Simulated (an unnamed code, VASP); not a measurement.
# B3H7N (P2_1/c): VASP beside the unnamed code, part 2 of 2

Aim: how closely do two programs agree when they are given the same cell, functional and k mesh? The cell is taken from a series of runs on this material, whose earlier steps may have relaxed, scaled, displaced or heated it; both programs get it as it stands.

VASP 6.6.1 and the unnamed code.

So far. Step 2 (VASP: single point, PBEsol): The run ends at a pressure of -0.71 GPa, with forces up to 7.4 eV/Å.

## 3. The unnamed code: single point, PBEsol

Level of this step: the unnamed code beside VASP: Kohn-Sham DFT, plane waves, PBEsol (unnamed code).

The unnamed code runs on its default PAW (the set named soft_2) files.

The same cell, functional, mesh and smearing now go to the unnamed code, which takes its cutoff from its data sets.

input.yaml reads:

```yaml
crystal:
  lattice:
    - [9.997, 0.0, 0.0]
    - [0.0, 14.472, 0.0]
    - [-5.56892, 0.0, 9.41024]
  atoms:
    - { symbol: B, position: [0.12856, 0.2278, 0.94154] }
    - { symbol: B, position: [0.86541, 0.06212, 0.56587] }
    - { symbol: B, position: [0.87577, 0.10441, 0.06189] }
    - { symbol: B, position: [0.12871, 0.26851, 0.43673] }
    - { symbol: B, position: [0.30942, 0.17721, 0.06123] }
    - { symbol: B, position: [0.69047, 0.013, 0.4381] }
    - { symbol: B, position: [0.69734, 0.15228, 0.93927] }
    - { symbol: B, position: [0.30636, 0.31796, 0.5693] }
    - { symbol: B, position: [0.28474, 0.22911, 0.89633] }
    - { symbol: B, position: [0.70958, 0.0572, 0.59721] }
    - { symbol: B, position: [0.71427, 0.10388, 0.10365] }
    - { symbol: B, position: [0.28856, 0.27242, 0.4027] }
    - { symbol: H, position: [0.41055, 0.26524, 0.94989] }
    - { symbol: H, position: [0.59677, 0.10443, 0.55024] }
    - { symbol: H, position: [0.59265, 0.06688, 0.05388] }
    - { symbol: H, position: [0.40289, 0.2333, 0.44941] }
    - { symbol: H, position: [0.09532, 0.30107, 0.95824] }
    - { symbol: H, position: [0.90893, 0.13008, 0.54461] }
    - { symbol: H, position: [0.90563, 0.0296, 0.04255] }
    - { symbol: H, position: [0.08393, 0.19834, 0.4573] }
    - { symbol: H, position: [0.18641, 0.28331, 0.82259] }
    - { symbol: H, position: [0.81333, 0.11345, 0.67214] }
    - { symbol: H, position: [0.81017, 0.05623, 0.1733] }
    - { symbol: H, position: [0.18855, 0.21833, 0.32766] }
    - { symbol: H, position: [0.39475, 0.23232, 0.16419] }
    - { symbol: H, position: [0.60487, 0.06244, 0.33771] }
    - { symbol: H, position: [0.60691, 0.1033, 0.83756] }
    - { symbol: H, position: [0.39095, 0.26666, 0.65886] }
    - { symbol: H, position: [0.18729, 0.17916, 0.06712] }
    - { symbol: H, position: [0.81308, 0.0126, 0.43155] }
    - { symbol: H, position: [0.81892, 0.15334, 0.93718] }
    - { symbol: H, position: [0.188, 0.31615, 0.56157] }
    - { symbol: H, position: [0.30181, 0.10246, 0.07314] }
    - { symbol: H, position: [0.68846, 0.26592, 0.42948] }
    - { symbol: H, position: [0.70038, 0.22989, 0.93383] }
    - { symbol: H, position: [0.30045, 0.06713, 0.56605] }
    - { symbol: H, position: [0.04078, 0.17958, 0.84737] }
    - { symbol: H, position: [0.95834, 0.01325, 0.65361] }
    - { symbol: H, position: [0.96339, 0.15123, 0.14921] }
    - { symbol: H, position: [0.03595, 0.32241, 0.34542] }
    - { symbol: "N", position: [0.28196, 0.14591, 0.80065] }
    - { symbol: "N", position: [0.72291, 0.30973, 0.70758] }
    - { symbol: "N", position: [0.72548, 0.1885, 0.20207] }
    - { symbol: "N", position: [0.27392, 0.02108, 0.29827] }
    - { symbol: B, position: [0.12838, 0.5598, 0.94039] }
    - { symbol: B, position: [0.87192, 0.39567, 0.56026] }
    - { symbol: B, position: [0.87374, 0.44128, 0.06286] }
    - { symbol: B, position: [0.13643, 0.60514, 0.44099] }
    - { symbol: B, position: [0.31126, 0.5139, 0.06287] }
    - { symbol: B, position: [0.6888, 0.34649, 0.43503] }
    - { symbol: B, position: [0.68937, 0.48264, 0.93188] }
    - { symbol: B, position: [0.30833, 0.65273, 0.56745] }
    - { symbol: B, position: [0.28868, 0.56093, 0.90157] }
    - { symbol: B, position: [0.71431, 0.3926, 0.59991] }
    - { symbol: B, position: [0.71316, 0.43934, 0.10449] }
    - { symbol: B, position: [0.28775, 0.609, 0.40153] }
    - { symbol: H, position: [0.40305, 0.60455, 0.94544] }
    - { symbol: H, position: [0.59034, 0.43469, 0.54798] }
    - { symbol: H, position: [0.59091, 0.40349, 0.04901] }
    - { symbol: H, position: [0.40765, 0.56276, 0.45374] }
    - { symbol: H, position: [0.08997, 0.63938, 0.95673] }
    - { symbol: H, position: [0.90829, 0.47011, 0.54163] }
    - { symbol: H, position: [0.906, 0.36287, 0.03976] }
    - { symbol: H, position: [0.09861, 0.53299, 0.46184] }
    - { symbol: H, position: [0.18853, 0.61425, 0.82723] }
    - { symbol: H, position: [0.80342, 0.4467, 0.66672] }
    - { symbol: H, position: [0.80579, 0.38424, 0.17148] }
    - { symbol: H, position: [0.19278, 0.5498, 0.32768] }
    - { symbol: H, position: [0.39214, 0.56478, 0.15585] }
    - { symbol: H, position: [0.61036, 0.39493, 0.34168] }
    - { symbol: H, position: [0.61205, 0.43083, 0.83969] }
    - { symbol: H, position: [0.39015, 0.6023, 0.65827] }
    - { symbol: H, position: [0.18483, 0.51136, 0.06209] }
    - { symbol: H, position: [0.81804, 0.34524, 0.43777] }
    - { symbol: H, position: [0.81741, 0.48558, 0.93558] }
    - { symbol: H, position: [0.18338, 0.65413, 0.56092] }
    - { symbol: H, position: [0.30302, 0.43219, 0.06478] }
    - { symbol: H, position: [0.69284, 0.59849, 0.43405] }
    - { symbol: H, position: [0.69951, 0.56683, 0.93641] }
    - { symbol: H, position: [0.30692, 0.40302, 0.56869] }
    - { symbol: H, position: [0.03301, 0.51334, 0.84594] }
    - { symbol: H, position: [0.96077, 0.3477, 0.65196] }
    - { symbol: H, position: [0.9656, 0.48323, 0.151] }
    - { symbol: H, position: [0.03533, 0.65445, 0.34994] }
    - { symbol: "N", position: [0.2775, 0.48059, 0.7998] }
    - { symbol: "N", position: [0.72474, 0.64713, 0.70505] }
    - { symbol: "N", position: [0.72671, 0.51819, 0.19834] }
    - { symbol: "N", position: [0.275, 0.35797, 0.29741] }
    - { symbol: B, position: [0.1273, 0.89641, 0.93458] }
    - { symbol: B, position: [0.87537, 0.73092, 0.56873] }
    - { symbol: B, position: [0.873, 0.77097, 0.06092] }
    - { symbol: B, position: [0.13082, 0.93791, 0.43701] }
    - { symbol: B, position: [0.30815, 0.84587, 0.06472] }
    - { symbol: B, position: [0.68791, 0.67939, 0.43368] }
    - { symbol: B, position: [0.68986, 0.81915, 0.93578] }
    - { symbol: B, position: [0.31561, 0.98541, 0.57017] }
    - { symbol: B, position: [0.29018, 0.89886, 0.89782] }
    - { symbol: B, position: [0.72405, 0.73082, 0.6103] }
    - { symbol: B, position: [0.71222, 0.77096, 0.10402] }
    - { symbol: B, position: [0.28742, 0.93843, 0.40061] }
    - { symbol: H, position: [0.40711, 0.9362, 0.95243] }
    - { symbol: H, position: [0.59502, 0.76926, 0.55275] }
    - { symbol: H, position: [0.58908, 0.72942, 0.04709] }
    - { symbol: H, position: [0.40142, 0.89577, 0.45057] }
    - { symbol: H, position: [0.09387, 0.9668, 0.95882] }
    - { symbol: H, position: [0.90597, 0.80056, 0.54281] }
    - { symbol: H, position: [0.90723, 0.70044, 0.03839] }
    - { symbol: H, position: [0.09036, 0.86463, 0.45799] }
    - { symbol: H, position: [0.19359, 0.94571, 0.82804] }
    - { symbol: H, position: [0.81104, 0.7828, 0.67741] }
    - { symbol: H, position: [0.81521, 0.72179, 0.18072] }
    - { symbol: H, position: [0.19189, 0.88456, 0.32191] }
    - { symbol: H, position: [0.38527, 0.89329, 0.15523] }
    - { symbol: H, position: [0.60508, 0.73024, 0.3374] }
    - { symbol: H, position: [0.6152, 0.77065, 0.83834] }
    - { symbol: H, position: [0.3873, 0.93516, 0.65802] }
    - { symbol: H, position: [0.18042, 0.84642, 0.0631] }
    - { symbol: H, position: [0.81904, 0.67739, 0.44054] }
    - { symbol: H, position: [0.8199, 0.81563, 0.93658] }
    - { symbol: H, position: [0.18197, 0.98976, 0.56389] }
    - { symbol: H, position: [0.31216, 0.76634, 0.07147] }
    - { symbol: H, position: [0.69211, 0.93299, 0.43352] }
    - { symbol: H, position: [0.69094, 0.90134, 0.93224] }
    - { symbol: H, position: [0.30792, 0.73262, 0.56804] }
    - { symbol: H, position: [0.03016, 0.84708, 0.84277] }
    - { symbol: H, position: [0.96473, 0.6779, 0.6585] }
    - { symbol: H, position: [0.97253, 0.82236, 0.15926] }
    - { symbol: H, position: [0.03096, 0.98542, 0.34322] }
    - { symbol: "N", position: [0.28065, 0.81497, 0.7987] }
    - { symbol: "N", position: [0.71492, 0.97716, 0.70008] }
    - { symbol: "N", position: [0.72376, 0.8537, 0.20145] }
    - { symbol: "N", position: [0.28062, 0.6885, 0.29802] }
kpoints:
  mp_grid: { grid: [2, 1, 2] }
hamiltonian:
  xc: pbesol
scf:
  occupations: { method: fermi_dirac, width: 0.05 }
output:
  forces: true
```

On the command line:

```console
$ dft run input.yaml --threads 4 --pin off --max-ram 15872MiB --backend cpu --events-out ev --progress --plain --runs-dir out
```

Numbers of over 12 decimals in the logs are rounded to 6 here.

Log:

```text
Engine: dft, aarch64-unknown-linux-gnu
Pseudopotentials: kind: paw
Pseudopotential: B, paw, valence charge 3, recommended cutoff 420 eV (normal), B.paw
Pseudopotential: H, paw, valence charge 1, recommended cutoff 420 eV (normal), H.paw
Pseudopotential: N, paw, valence charge 5, recommended cutoff 420 eV (normal), N.paw
Functional definition: PBEsol
  exchange = pbesol_x
  correlation = pbesol_c
Crystal: 132 atoms, lattice volume = 1361.441 Å³
Basis set: ecut = 420 eV, 26687 PW (Γ), exchange–correlation on 144×200×150 points (8 copies of the dense FFT grid, shifted against one another)
Bands: 258, of which v1, the nominal top of the filled ones, is band 126 counted from 1 (125 counted from 0)
Symmetry: 1 space group operations
Space group: P1 (ITA 1), of the structure as read, at distance tolerance 1.1e-4 Å
k-points: 4
Non-local potential: B, projectors of the file, l = 0: 2, l = 1: 2, l = 2: 1
Non-local potential: H, projectors of the file, l = 0: 2, l = 1: 1
Non-local potential: N, projectors of the file, l = 0: 2, l = 1: 2, l = 2: 1
PAW form: soft (Blöchl's): semilocal exchange-correlation on the pseudo side does not see the compensation charge
PAW frozen core: B, regenerated for the run's functional, and the local potential with it (the file was generated under x = pbe(κ = 0.804, μ = 0.219515), c = pbe(β = 0.066725))
PAW frozen core: N, regenerated for the run's functional, and the local potential with it (the file was generated under x = pbe(κ = 0.804, μ = 0.219515), c = pbe(β = 0.066725))
PAW one-centre angular grid: B, 110 points (default); XC on 64 Gauss nodes
PAW one-centre angular grid: H, 110 points (default); XC on 64 Gauss nodes
PAW one-centre angular grid: N, 110 points (default); XC on 64 Gauss nodes
Initial density: superposition of atomic densities (neutral atoms: chi_scale 0, normalization atom), corrected by the library's trained network
Initial wavefunctions: pseudopotential atomic-orbital guess
Functional: x = pbesol(κ = 0.804, μ = 0.123457), c = pbesol(β = 0.046)
SCF iter   1: F=—  HF=-11279.294387 eV  |F-HF|=—  |Δ(HF+E_count)|=         —  Δρ=2.46e-2  dr2=8.39e0  ethr=1.77e-3  ⟨swp⟩=5.5  Hψ=4632  notcnv=0  defer=308
preconditioner: auto → LDOS  [metal: Δε(μ)=0.032 eV  Ē_g=12.418 eV  σ=0.050 eV  W_gap=0.16  n_scr=200 (ndim 8)  ℏωp=16.0 eV  f_vac=0.056  D(μ)=65.87/eV (n_scr^D=604)  β→1.0]
SCF iter   2: F=—  HF=-11278.968765 eV  |F-HF|=—  |Δ(HF+E_count)|=   3.26e-1  Δρ=2.89e-2  dr2=9.01e0  ethr=1.77e-3  ⟨swp⟩=2.0  Hψ=1785  notcnv=0  defer=431
SCF iter   3: F=—  HF=-11278.496003 eV  |F-HF|=—  |Δ(HF+E_count)|=   4.73e-1  Δρ=5.37e-3  dr2=5.17e-1  ethr=1.77e-3  ⟨swp⟩=1.2  Hψ=602  notcnv=0  defer=431
SCF iter   4: F=—  HF=-11278.475522 eV  |F-HF|=—  |Δ(HF+E_count)|=   2.05e-2  Δρ=4.33e-3  dr2=4.32e-1  ethr=2.05e-4  ⟨swp⟩=1.0  Hψ=601  notcnv=0  defer=431
SCF iter   5: F=—  HF=-11278.463447 eV  |F-HF|=—  |Δ(HF+E_count)|=   1.21e-2  Δρ=2.69e-3  dr2=1.33e-1  ethr=1.72e-4  ⟨swp⟩=1.0  Hψ=601  notcnv=0  defer=431
SCF iter   6: F=—  HF=-11278.455434 eV  |F-HF|=—  |Δ(HF+E_count)|=   8.01e-3  Δρ=1.84e-3  dr2=5.86e-2  ethr=5.28e-5  ⟨swp⟩=1.0  Hψ=601  notcnv=0  defer=431
SCF iter   7: F=—  HF=-11278.450719 eV  |F-HF|=—  |Δ(HF+E_count)|=   4.72e-3  Δρ=1.41e-3  dr2=2.80e-2  ethr=2.33e-5  ⟨swp⟩=1.0  Hψ=601  notcnv=0  defer=431
SCF iter   8: F=—  HF=-11278.448375 eV  |F-HF|=—  |Δ(HF+E_count)|=   2.34e-3  Δρ=6.57e-4  dr2=7.44e-3  ethr=1.11e-5  ⟨swp⟩=1.0  Hψ=750  notcnv=0  defer=431
SCF iter   9: F=—  HF=-11278.448152 eV  |F-HF|=—  |Δ(HF+E_count)|=   2.24e-4  Δρ=4.15e-4  dr2=2.55e-3  ethr=2.95e-6  ⟨swp⟩=1.0  Hψ=748  notcnv=0  defer=431
SCF iter  10: F=—  HF=-11278.448051 eV  |F-HF|=—  |Δ(HF+E_count)|=   1.01e-4  Δρ=2.73e-4  dr2=8.96e-4  ethr=1.01e-6  ⟨swp⟩=1.0  Hψ=601  notcnv=0  defer=431
SCF iter  11: F=—  HF=-11278.447988 eV  |F-HF|=—  |Δ(HF+E_count)|=   6.28e-5  Δρ=8.96e-5  dr2=1.46e-4  ethr=3.55e-7  ⟨swp⟩=1.0  Hψ=745  notcnv=0  defer=431
SCF iter  12: F=—  HF=-11278.447994 eV  |F-HF|=—  |Δ(HF+E_count)|=   6.24e-6  Δρ=5.53e-5  dr2=4.45e-5  ethr=5.81e-8  ⟨swp⟩=1.0  Hψ=748  notcnv=0  defer=431
SCF iter  13: F=—  HF=-11278.448001 eV  |F-HF|=—  |Δ(HF+E_count)|=   6.36e-6  Δρ=4.72e-5  dr2=2.55e-5  ethr=1.77e-8  ⟨swp⟩=1.0  Hψ=601  notcnv=0  defer=431
SCF iter  14: F=—  HF=-11278.447999 eV  |F-HF|=—  |Δ(HF+E_count)|=   1.95e-6  Δρ=1.95e-5  dr2=7.31e-6  ethr=1.01e-8  ⟨swp⟩=1.0  Hψ=601  notcnv=0  defer=431
SCF iter  15: F=—  HF=-11278.447999 eV  |F-HF|=—  |Δ(HF+E_count)|=   2.60e-8  Δρ=1.44e-5  dr2=3.38e-6  ethr=2.90e-9  ⟨swp⟩=1.0  Hψ=601  notcnv=0  defer=431
SCF iter  16: F=—  HF=-11278.447999 eV  |F-HF|=—  |Δ(HF+E_count)|=   1.90e-7  Δρ=7.56e-6  dr2=1.03e-6  ethr=1.34e-9  ⟨swp⟩=1.0  Hψ=601  notcnv=0  defer=431
SCF iter  17: F=—  HF=-11278.447999 eV  |F-HF|=—  |Δ(HF+E_count)|=   3.66e-8  Δρ=4.72e-6  dr2=3.06e-7  ethr=4.09e-10  ⟨swp⟩=1.2  Hψ=602  notcnv=0  defer=431
SCF iter  18: F=—  HF=-11278.447999 eV  |F-HF|=—  |Δ(HF+E_count)|=   6.08e-9  Δρ=2.92e-6  dr2=1.34e-7  ethr=1.22e-10  ⟨swp⟩=1.0  Hψ=601  notcnv=0  defer=431
SCF iter  19: F=-11278.447999 eV  HF=-11278.447999 eV  |F-HF|=4.16e-8  |Δ(HF+E_count)|=   2.84e-9  Δρ=1.70e-6  dr2=5.48e-8  ethr=3.97e-11  ⟨swp⟩=3.0  Hψ=1979  notcnv=0
SCF 1 converged in 19 iterations: F = -11278.447999 eV  dr2 = 5.48e-8
  greatest PAW one-centre occupation: 0.841 electrons in one spin orbital (limit 2), on the N atom at site 86 (counted from 0), in its partial waves of l = 0
SCF converged after 19 iterations
Free energy (F): -11278.447999 eV
Harris-Foulkes:  -11278.447999 eV  (|F-HF|=4.16e-8)
Internal energy: -11277.787177 eV  (E = F + TS)
E sigma→0 (E₀):  -11278.117588 eV
Entropy (-TS):   -0.660822 eV (-5.006 meV/atom)
Fermi energy:    -1.734099 eV
--- Per-component energies (eV) ---
  E_band       = -1640.955797
  E_kinetic    = 4298.032398
  E_local      = -9187.703508  (includes V_loc(G=0)·N_el)
  E_nonlocal   = 1131.929138
  E_hartree    = 2802.887396
  E_xc         = -2518.735358
  E_vxc        = -3126.898738  (∫ρ·V_xc dr)
  E_paw        = -4213.349727  (= ΣΔE_a)
  E_vpaw       = -361.990861  (= ΣTr[D̂ρ^β])
  E_aug_tail   = -0.104649  (compensation charges beyond the density's cutoff)
  E_ewald      = -3591.609645
  E_core_change = 0.866780  (= ΣΔE_core)
  E_smearing   = -0.660822  (= −TS)
  E_closure    = 0.000000  (closes the sum)
  Σ components = -11278.447999   (vs F -11278.447999, Δ=0.00e0)
--- Forces (eV/Å), atoms counted from 1 ---
  atom   1  B      0.94935584    -0.63041368    -0.30930509
  atom   2  B     -0.28151071    -0.95576297     0.01196500
  atom   3  B     -1.27799736    -0.72740256    -0.67656578
  atom   4  B      0.36249358     0.96404957    -0.91803198
  atom   5  B      0.54715329     3.79436782     0.63586655
  atom   6  B     -0.07317923     0.81162783    -0.67122525
  atom   7  B     -1.06067616    -1.83823127    -0.41056441
  atom   8  B      2.44538936     1.04009530    -0.87693650
  atom   9  B      1.84496697    -4.55803209    -1.84515441
  atom  10  B     -1.85628576    -3.40001046     2.92031707
  atom  11  B     -2.15383973     6.17021488     0.68917852
  atom  12  B      0.60834931     4.94888212    -2.80164945
  atom  13  H      0.64211382     0.36517943     0.32825675
  atom  14  H     -0.91978772     0.39466729    -0.33305641
  atom  15  H     -0.96094984    -0.57560195    -0.52663252
  atom  16  H      1.85328063    -0.99217205     0.87358793
  atom  17  H     -0.65930345     1.20210840     0.17203112
  atom  18  H      0.64024963     1.58051160    -0.18058458
  atom  19  H      0.46386108    -0.80384643    -0.02882648
  atom  20  H     -0.25922380    -0.71654226     0.01616435
  atom  21  H     -0.90541031     0.78897932    -0.41551709
  atom  22  H      0.76493499     0.21056439    -0.02144464
  atom  23  H      2.18340952    -2.32498224     1.99196772
  atom  24  H     -1.06382593    -0.63481585    -0.40243199
[...]
atom 125  H     -0.14625023     0.08690596     0.17471749
  atom 126  H      0.45546983     0.13430192    -0.11079137
  atom 127  H     -0.09675930    -0.64417063    -0.97163674
  atom 128  H     -0.16286792     0.04141400     0.31834957
  atom 129  N     -1.54804935     3.41800238     3.27975808
  atom 130  N      1.59203813     3.27402903    -3.20757127
  atom 131  N      1.37295678    -3.47534612    -3.12280675
  atom 132  N     -1.57876749    -3.38560147     3.21899983
  max |Σ_I F_I| component: 1.97e-5 eV/Å
```

The job ended after 42 s (4 threads of Arm Neoverse V1, shared host; peak memory 6.2 GiB).

The column dr2 measures how far the density is from self-consistency, as an energy; F and HF (Harris–Foulkes) agree once it is small.

## 4. Comparison

Known differences besides the potentials themselves: the cutoff is 420 eV in the unnamed code and 520 eV in VASP (PREC = Accurate, projectors in real space); the unnamed code makes its cores anew for this functional, VASP keeps those of its PBE data sets. Total energies have different zeros and are not compared.

Forces on 10 of the 132 atoms, those with the largest forces and the largest differences (eV/Å; atoms numbered as in POSCAR):

| atom | unnamed code x, y, z | VASP x, y, z |
| --- | --- | --- |
| B9 | 1.845, -4.558, -1.845 | 1.834, -4.543, -1.821 |
| B11 | -2.154, 6.170, 0.689 | -2.148, 6.157, 0.663 |
| B12 | 0.608, 4.949, -2.802 | 0.605, 4.947, -2.786 |
| B22 | -2.966, -5.192, 1.350 | -2.966, -5.192, 1.333 |
| B23 | -0.949, 4.793, 1.188 | -0.936, 4.764, 1.152 |
| B33 | 1.824, -6.698, -1.025 | 1.816, -6.687, -1.001 |
| B34 | -4.037, -6.164, -0.002 | -4.033, -6.151, -0.024 |
| B36 | 1.156, 4.908, -2.344 | 1.149, 4.900, -2.323 |
| N127 | 1.139, -2.742, -2.591 | 1.123, -2.695, -2.557 |
| N131 | 1.373, -3.475, -3.123 | 1.361, -3.443, -3.100 |

The forces differ by 12 meV/Å r.m.s., which is 0.8 % of the r.m.s. force of 1.570 eV/Å (both taken over all components).

## 5. Outcome

| Property | Result |
| --- | --- |
| r.m.s. force difference (single point, PBEsol) | 0.75 % of the r.m.s. force |

In words: The r.m.s. force difference is 0.75 % of the r.m.s. force (single point, PBEsol), within the 3 % picked in this series as the mark of a large difference. Such differences can come from data sets, numerical settings and the points named under the comparisons, not from the functional's error against experiment.

[Lines on the potential files, build, host, timing and source positions are cut from VASP's logs without a mark.]

[Logs are printed without paths, hosts, clocks, repeated set-up lines and the standing remarks that a program may print on its own settings, such as how far it seeks lower states.]

[Hosts, paths, dates, database ids (printed as entryN), source tags and the programs' standing remarks are cut or masked in the printed files.]

[VASP runs that did not converge can be left out without a line of their own.]
